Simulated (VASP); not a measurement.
# A VASP study of CdGeAs2 (PBEsol): structure first, properties next, part 2 of 6

How well does PBEsol reproduce what experiment finds for CdGeAs2? The cell is relaxed first, and properties follow on it. The start is a computed cell from the Materials Project.

VASP 6.6.1; PBEsol; plane waves and PAW (Cd, Ge_d, As).

So far, gap on the k-mesh (eV): step 2 (relaxing cell and atoms (PBEsol)) 0.222. The relaxed cell has a = 5.949, c = 11.290 Å (conventional setting).

## 3. Second relaxation

A relaxation keeps the plane waves of the cell it began with, so it is repeated from the new cell, on a basis made for it.

Contents of INCAR:

```
SYSTEM = CdGeAs2
PREC = Accurate
ENCUT = 410
EDIFF = 1E-06
NELM = 100
ISMEAR = 0
SIGMA = 0.05
LREAL = .FALSE.
ALGO = Normal
GGA = PS
NBANDS = 44
LORBIT = 11
LWAVE = .FALSE.
LCHARG = .FALSE.
KPAR = 4
IBRION = 2
NSW = 60
ISIF = 3
EDIFFG = -0.01
```

Contents of POSCAR:

```
CdGeAs2
1.0
   -2.9742578741      2.9742578741      5.6449575746
    2.9742578741     -2.9742578741      5.6449575746
    2.9742578741      2.9742578741     -5.6449575746
Cd Ge As
2 2 4
Direct
    0.2500000000      0.7500000000      0.5000000000
    0.5000000000      0.5000000000      0.0000000000
    0.0000000000      0.0000000000      0.0000000000
    0.7500000000      0.2500000000      0.5000000000
    0.8750000000      0.3494556532      0.9744556532
    0.6505443468      0.6250000000      0.5255443468
    0.3750000000      0.9005443468      0.0255443468
    0.0994556532      0.1250000000      0.4744556532
```

Contents of KPOINTS:

```
Automatic mesh
0
Gamma
5 5 5
0 0 0
```

Potentials, in the order of the species: Cd, Ge_d and As (PBE family, release 64).

The run is started by

```bash
mpirun -np 4 vasp_std
```

Output:

```text
[banner, memory and clock lines left out]
running    4 mpi-ranks, on    1 nodes
 distrk:  each k-point on    1 cores,    4 groups
 distr:  one band on    1 cores,    1 groups

 POSCAR found type information on POSCAR CdGeAs
 POSCAR found :  3 types and       8 ions
 [... a notice as in an earlier step ...]

 LDA part: xc-table for (Slater+PW92), standard interpolation
 POSCAR, INCAR and KPOINTS ok, starting setup
 FFT: planning ... GRIDC
 FFT: planning ... GRID_SOFT
 FFT: planning ... GRID
 WAVECAR not read
 entering main loop
       N       E                     dE             d eps       ncg     rms          rms(c)
DAV:   1     0.626302441610E+03    0.62630E+03   -0.29341E+04  2016   0.232E+03
DAV:   2     0.621817979999E+02   -0.56412E+03   -0.54690E+03  1608   0.720E+02
DAV:   3    -0.287784481132E+02   -0.90960E+02   -0.89374E+02  1780   0.166E+02
DAV:   4    -0.340177322070E+02   -0.52393E+01   -0.52184E+01  1880   0.462E+01
DAV:   5    -0.341269257880E+02   -0.10919E+00   -0.10909E+00  1804   0.687E+00    0.869E+00
DAV:   6    -0.332312855189E+02    0.89564E+00   -0.19893E+00  1836   0.119E+01    0.673E+00
DAV:   7    -0.331322836454E+02    0.99002E-01   -0.79623E-01  1892   0.374E+00    0.282E+00
DAV:   8    -0.331228077987E+02    0.94758E-02   -0.10488E-01  1796   0.265E+00    0.549E-01
DAV:   9    -0.331215788239E+02    0.12290E-02   -0.16823E-02  1852   0.129E+00    0.119E-01
DAV:  10    -0.331213382186E+02    0.24061E-03   -0.18517E-03  1776   0.364E-01    0.469E-02
DAV:  11    -0.331214397396E+02   -0.10152E-03   -0.77933E-04  1880   0.156E-01    0.369E-02
DAV:  12    -0.331214076602E+02    0.32079E-04   -0.19020E-04  1580   0.106E-01    0.151E-02
DAV:  13    -0.331214123475E+02   -0.46873E-05   -0.10501E-05  1608   0.233E-02    0.862E-03
DAV:  14    -0.331214101585E+02    0.21890E-05   -0.83933E-06  1716   0.234E-02    0.952E-04
DAV:  15    -0.331214101841E+02   -0.25542E-07   -0.13921E-06  1136   0.517E-03
   1 F= -.33121410E+02 E0= -.33121408E+02  d E =-.331214E+02
 curvature:   0.00 expect dE= 0.000E+00 dE for cont linesearch  0.000E+00
 trial: gam= 0.00000 g(F)=  0.589E-06 g(S)=  0.291E-04 ort = 0.000E+00 (trialstep = 0.100E+01)
 search vector abs. value=  0.297E-04
 reached required accuracy - stopping structural energy minimisation
```

The job ended after 35 s (4 MPI ranks of AMD EPYC 9R45, shared host; peak memory 1.5 GiB).

Parts of OUTCAR (step 3):

```text
  LATTYP: Found a body centered tetragonal cell.
 ALAT       =     5.9485157482
 C/A-ratio  =     1.8979381794

 Found     18 irreducible k-points:

   ENCUT  =  410.0 eV  30.13 Ry    5.49 a.u.  11.62 11.62 11.62*2*pi/ulx,y,z

   NELECT =      72.0000    total number of electrons

 E-fermi :   2.9314

 k-point     1 :       0.0000    0.0000    0.0000
  band No.  band energies     occupation
    ...
     32       0.7316      2.00000
     33       0.7316      2.00000
     34       2.7259      2.00000
     35       2.8168      1.99882
     36       2.8168      1.99882
     37       3.0386      0.00243
     38       4.1631      0.00000
     39       4.5895      0.00000
     40       5.8088      0.00000
     41       5.8088      0.00000
    ...

 k-point     2 :       0.2000    0.0000   -0.0000
  band No.  band energies     occupation
    ...
     32       0.7128      2.00000
     33       0.8258      2.00000
     34       1.2176      2.00000
     35       2.3606      2.00000
     36       2.7736      1.99999
     37       4.1464      0.00000
     38       4.7730      0.00000
     39       5.1055      0.00000
     40       5.4831      0.00000
     41       5.8150      0.00000
    ...

  Total       -0.0404649     -0.0404649      0.0393154      0.0000000      0.0000000      0.0000000
  in kB       -0.3245722     -0.3245722      0.3153518      0.0000000      0.0000000      0.0000000
  external PRESSURE =      -0.1112642 kB  Pullay stress =       0.0000000 kB

 POSITION                                       TOTAL-FORCE (eV/Angst)
 -----------------------------------------------------------------------------------
      2.97426      0.00000      2.82248        -0.000000      0.000000      0.000000
      0.00000      0.00000      5.64496        -0.000000      0.000000     -0.000000
      0.00000      0.00000      0.00000        -0.000000     -0.000000      0.000000
      0.00000      2.97426      2.82248        -0.000000      0.000000      0.000000
      1.33518      4.46139      1.41124        -0.001747      0.000000     -0.000000
      1.48713      1.63908      4.23372        -0.000000      0.001747     -0.000000
      1.63908     -1.48713      7.05620         0.001747      0.000000     -0.000000
      1.48713      1.33518     -1.41124        -0.000000     -0.001747     -0.000000
 -----------------------------------------------------------------------------------
    total drift:                               -0.000007     -0.000007     -0.000000

  FREE ENERGIE OF THE ION-ELECTRON SYSTEM (eV)
  ---------------------------------------------------
  free  energy   TOTEN  =       -33.1214101841 eV

  energy  without entropy=      -33.1214054695  energy(sigma->0) =      -33.12140783

 total charge
# of ion       s       p       d       tot
------------------------------------------
    1        0.500   0.368   9.504  10.372
    2        0.500   0.368   9.504  10.372
    3        1.129   1.152  10.056  12.337
    4        1.129   1.152  10.056  12.337
    5        1.234   1.524   0.032   2.790
    6        1.234   1.524   0.032   2.790
    7        1.234   1.524   0.032   2.790
    8        1.234   1.524   0.032   2.790
--------------------------------------------------
tot          8.194   9.135  39.249  56.577

[... 6 parts as in an earlier step ...]

[... 7 further parts left out ...]
```

CONTCAR:

```
CdGeAs2
   1.00000000000000
    -2.9742578741000001    2.9742578741000001    5.6449575746000002
     2.9742578741000001   -2.9742578741000001    5.6449575746000002
     2.9742578741000001    2.9742578741000001   -5.6449575746000002
  Cd              Ge              As
     2     2     4
Direct
     0.2500000000000000    0.7500000000000000    0.5000000000000000
     0.5000000000000000    0.5000000000000000    0.0000000000000000
     0.0000000000000000    0.0000000000000000    0.0000000000000000
     0.7500000000000000    0.2500000000000000    0.5000000000000000
     0.8750000000000000    0.3494556532000033    0.9744556532000033
     0.6505443467999967    0.6250000000000000    0.5255443467999967
     0.3750000000000000    0.9005443467999967    0.0255443467999967
     0.0994556532000033    0.1250000000000000    0.4744556532000033
```

Little changed from the start: no atom moved by 0.005 Å and no cell edge by 0.1 %.

This step gave:

```yaml
free_energy_toten: -33.12 eV
pressure: -0.01113 GPa
scf_cycles_over_all_ionic_steps: 15
gap_on_the_k_mesh: 0.2218 eV
least_direct_gap_on_the_k_mesh: 0.2218 eV
```

It ends with a largest force of 0.002 eV/Å and a pressure of -0.01 GPa. The volume moved by under 0.01 %: the run met its threshold at the first step.

## 4. Single point with fields (PBEsol)

A single point on the relaxed cell gives a clean self-consistent state, with density, ELF and potential written out.

INCAR, as its differences from that of step 3:

```diff
@@ -13,7 +13,5 @@
 LWAVE = .FALSE.
-LCHARG = .FALSE.
-KPAR = 4
-IBRION = 2
-NSW = 60
-ISIF = 3
-EDIFFG = -0.01
+LCHARG = .TRUE.
+ISIF = 2
+LELF = .TRUE.
+LVHAR = .TRUE.
```

POSCAR is that of step 3.

KPOINTS is that of step 3.

The run is started by

```bash
mpirun -np 4 vasp_std
```

Output:

```text
[banner, memory and clock lines left out]
running    4 mpi-ranks, on    1 nodes
 distrk:  each k-point on    4 cores,    1 groups
 distr:  one band on    1 cores,    4 groups

 POSCAR found type information on POSCAR CdGeAs
 POSCAR found :  3 types and       8 ions
 [... a notice as in an earlier step ...]

 LDA part: xc-table for (Slater+PW92), standard interpolation
 POSCAR, INCAR and KPOINTS ok, starting setup
 FFT: planning ... GRIDC
 FFT: planning ... GRID_SOFT
 FFT: planning ... GRID
 WAVECAR not read
 entering main loop
       N       E                     dE             d eps       ncg     rms          rms(c)
[... 1 cycle as in an earlier step ...]
DAV:   2     0.621817979998E+02   -0.56412E+03   -0.54690E+03  1608   0.720E+02
DAV:   3    -0.287784481140E+02   -0.90960E+02   -0.89374E+02  1780   0.166E+02
DAV:   4    -0.340177322076E+02   -0.52393E+01   -0.52184E+01  1880   0.462E+01
DAV:   5    -0.341269257887E+02   -0.10919E+00   -0.10909E+00  1804   0.687E+00    0.869E+00
DAV:   6    -0.332312855197E+02    0.89564E+00   -0.19893E+00  1836   0.119E+01    0.673E+00
DAV:   7    -0.331322836464E+02    0.99002E-01   -0.79623E-01  1892   0.374E+00    0.282E+00
DAV:   8    -0.331228077996E+02    0.94758E-02   -0.10488E-01  1796   0.265E+00    0.549E-01
DAV:   9    -0.331215788247E+02    0.12290E-02   -0.16823E-02  1852   0.129E+00    0.119E-01
DAV:  10    -0.331213382195E+02    0.24061E-03   -0.18517E-03  1776   0.364E-01    0.469E-02
DAV:  11    -0.331214397403E+02   -0.10152E-03   -0.77933E-04  1880   0.156E-01    0.369E-02
DAV:  12    -0.331214076611E+02    0.32079E-04   -0.19020E-04  1580   0.106E-01    0.151E-02
DAV:  13    -0.331214123484E+02   -0.46873E-05   -0.10501E-05  1608   0.233E-02    0.862E-03
DAV:  14    -0.331214101594E+02    0.21891E-05   -0.83933E-06  1716   0.234E-02    0.952E-04
DAV:  15    -0.331214101851E+02   -0.25711E-07   -0.13921E-06  1136   0.517E-03
   1 F= -.33121410E+02 E0= -.33121408E+02  d E =-.471455E-05
```

The job ended after 30 s (4 MPI ranks; peak memory 0.73 GiB; 1.7 min of CPU time).

From OUTCAR (step 4):

```text
 Found     18 irreducible k-points:

   NELECT =      72.0000    total number of electrons

 E-fermi :   2.9314

  Total       -0.0404649     -0.0404649      0.0393155      0.0000000      0.0000000      0.0000000
  in kB       -0.3245721     -0.3245721      0.3153523      0.0000000      0.0000000      0.0000000
  external PRESSURE =      -0.1112640 kB  Pullay stress =       0.0000000 kB

 POSITION                                       TOTAL-FORCE (eV/Angst)
 -----------------------------------------------------------------------------------
      2.97426      0.00000      2.82248        -0.000000      0.000000     -0.000000
      0.00000      0.00000      5.64496         0.000000     -0.000000     -0.000000
      0.00000      0.00000      0.00000         0.000000     -0.000000      0.000000
      0.00000      2.97426      2.82248        -0.000000      0.000000      0.000000
      1.33518      4.46139      1.41124        -0.001747      0.000000     -0.000000
      1.48713      1.63908      4.23372        -0.000000      0.001747      0.000000
      1.63908     -1.48713      7.05620         0.001747     -0.000000      0.000000
      1.48713      1.33518     -1.41124         0.000000     -0.001747     -0.000000
 -----------------------------------------------------------------------------------
    total drift:                               -0.000007     -0.000007     -0.000000

  FREE ENERGIE OF THE ION-ELECTRON SYSTEM (eV)
  ---------------------------------------------------
  free  energy   TOTEN  =       -33.1214101851 eV

  energy  without entropy=      -33.1214054705  energy(sigma->0) =      -33.12140783

[... 17 parts as in an earlier step ...]
```

This step gave:

```
SCF cycles : 15
```

Valence electrons inside each PAW sphere by angular momentum. Sphere charges, by row:

```csv
atom,s (e),p (e),d (e),tot (e)
Cd1,0.5,0.368,9.504,10.37
Cd2,0.5,0.368,9.504,10.37
Ge3,1.129,1.152,10.06,12.34
Ge4,1.129,1.152,10.06,12.34
As5,1.234,1.524,0.032,2.79
As6,1.234,1.524,0.032,2.79
As7,1.234,1.524,0.032,2.79
As8,1.234,1.524,0.032,2.79
```

Electrostatic potential energy in the ac plane of the conventional cell at fractional y = 0.000, with atoms of Cd and Ge within 0.2 Å of it. With pseudopotentials it is smooth inside the atoms' cores, unlike the true potential.

Ten even steps from '_' (-45 eV) to '@' (4 eV), each cell a mean:
```
__..++%%@@@@@@@@@@@@@@@@@@##::__
==++%%@@@@@@@@@@@@@@@@@@@@%%##==
%%@@@@@@@@@@@@@@@@@@@@@@@@@@@@%%
@@@@@@@@@@@@%%%%##%%@@@@@@@@@@@@
@@@@@@@@@@%%++::..--##@@@@@@@@@@
@@@@@@@@@@##..______++%%@@@@@@@@
@@@@@@@@@@##::____..++%%@@@@@@@@
@@@@@@@@@@%%##====++%%@@@@@@@@@@
@@@@@@@@@@@@@@%%%%@@@@@@@@@@@@@@
%%%%@@@@@@@@@@@@@@@@@@@@@@@@%%%%
****##@@@@@@@@@@@@@@@@@@@@%%##**
****##%%@@@@@@@@@@@@@@@@@@##****
****##%%@@@@@@@@@@@@@@@@@@##****
**##%%@@@@@@@@@@@@@@@@@@@@%%####
%%@@@@@@@@@@@@@@@@@@@@@@@@@@@@%%
@@@@@@@@@@@@%%%%%%%%@@@@@@@@@@@@
@@@@@@@@@@%%##******##@@@@@@@@@@
@@@@@@@@@@##********##%%@@@@@@@@
@@@@@@@@@@##********##%%@@@@@@@@
@@@@@@@@@@%%####**##%%@@@@@@@@@@
@@@@@@@@@@@@@@%%%%@@@@@@@@@@@@@@
##%%@@@@@@@@@@@@@@@@@@@@@@@@%%%%
..--##@@@@@@@@@@@@@@@@@@@@%%++::
____++%%@@@@@@@@@@@@@@@@@@##..__
```
Columns run along a (5.9 Å; values clipped at the 3rd and 97th percentile), rows up along c (11.3 Å), edges of the conventional cell, whose origin can differ from the input's. Atoms in or near the plane, at fractional coordinates: Cd at (0.50, 0.25), Cd at (0.00, 0.50), Ge at (0.00, 0.00), Ge at (0.50, 0.75).

ELF in the ac plane of the conventional cell at fractional y = 0.000, with atoms of Cd and Ge within 0.2 Å of it. It is the smooth field of the valence electrons, not physical close to the nuclei.

Ten even steps from '_' (0.02) to '@' (0.58), each cell a mean:
```
--++%%%%++::..______..--##%%##--
**%%@@@@##++--....::==**@@@@%%##
**##%%@@%%##**==--++##%%@@@@%%**
::--++##@@@@%%##**%%@@@@%%**==::
__..--++%%@@%%**++##@@@@**==::__
____..::**##**----==####==..____
______..++##**----++##**--..____
__....--++######**####**==::..__
::::==**####********####**++--::
----==**##**==::::--++####++----
::----==++==::____..--++++--==::
__..==----::________..::----::__
__::==--::..__________..------__
--==------::..____....::----==--
------====--::::::::--====------
..::::--==------------====--::..
____..::----==::::------::..____
______..----::____..==--::..____
____::--------____..==----::..__
..::==**++==------==--++**++--..
--==**####++--------==**##**++==
**####**++==::....::--++**######
++####**--..________..::++####**
--==##**--..__________..++##**--
```
Columns run along a (5.9 Å), rows up along c (11.3 Å), edges of the conventional cell, whose origin can differ from the input's. Atoms in or near the plane, at fractional coordinates: Cd at (0.50, 0.25), Cd at (0.00, 0.50), Ge at (0.00, 0.00), Ge at (0.50, 0.75).

Valence density in the ac plane of the conventional cell at fractional y = 0.000, with atoms of Cd and Ge within 0.2 Å of it. It is the smooth field of the valence electrons, not physical close to the nuclei.

Ten steps, logarithmic in the rise over the least value, from '0' (0 e/Å³) to '9' (15 e/Å³), each cell a mean:
```
9731100000001258
5321100000011234
1111111111111111
0011112222111100
0001124675211000
0000126998410000
0000125897310000
0000112453210000
0001111111111000
2211110000011112
6531100000001246
8741000000001368
8641000000001257
5421000000001134
1110000000000111
0000011222110000
0000124665310000
0000136887410000
0000125786410000
0000113454211000
1111111111111111
2211100000001112
7521000000001246
9841000000001269
```
Columns run along a (5.9 Å), rows up along c (11.3 Å), edges of the conventional cell, whose origin can differ from the input's. Atoms in or near the plane, at fractional coordinates: Cd at (0.50, 0.25), Cd at (0.00, 0.50), Ge at (0.00, 0.00), Ge at (0.50, 0.75).

In this run the pressure is -0.01 GPa, small enough to go on.

(Part 2 of 6 ends here.)

[Lines on the potential files, build, host, timing and source positions are cut from VASP's logs without a mark.]

[Logs are printed without paths, hosts, clocks, repeated set-up lines and the standing remarks that a program may print on its own settings, such as how far it seeks lower states.]

[Hosts, paths, dates, database ids (printed as entryN), source tags and the programs' standing remarks are cut or masked in the printed files.]

[A measured line is paired with the nearest computed mode of its activity, which favours agreement.]

[In band tables of VASP the shares of atoms and orbitals are scaled to a sum of 1 inside the atoms' spheres.]
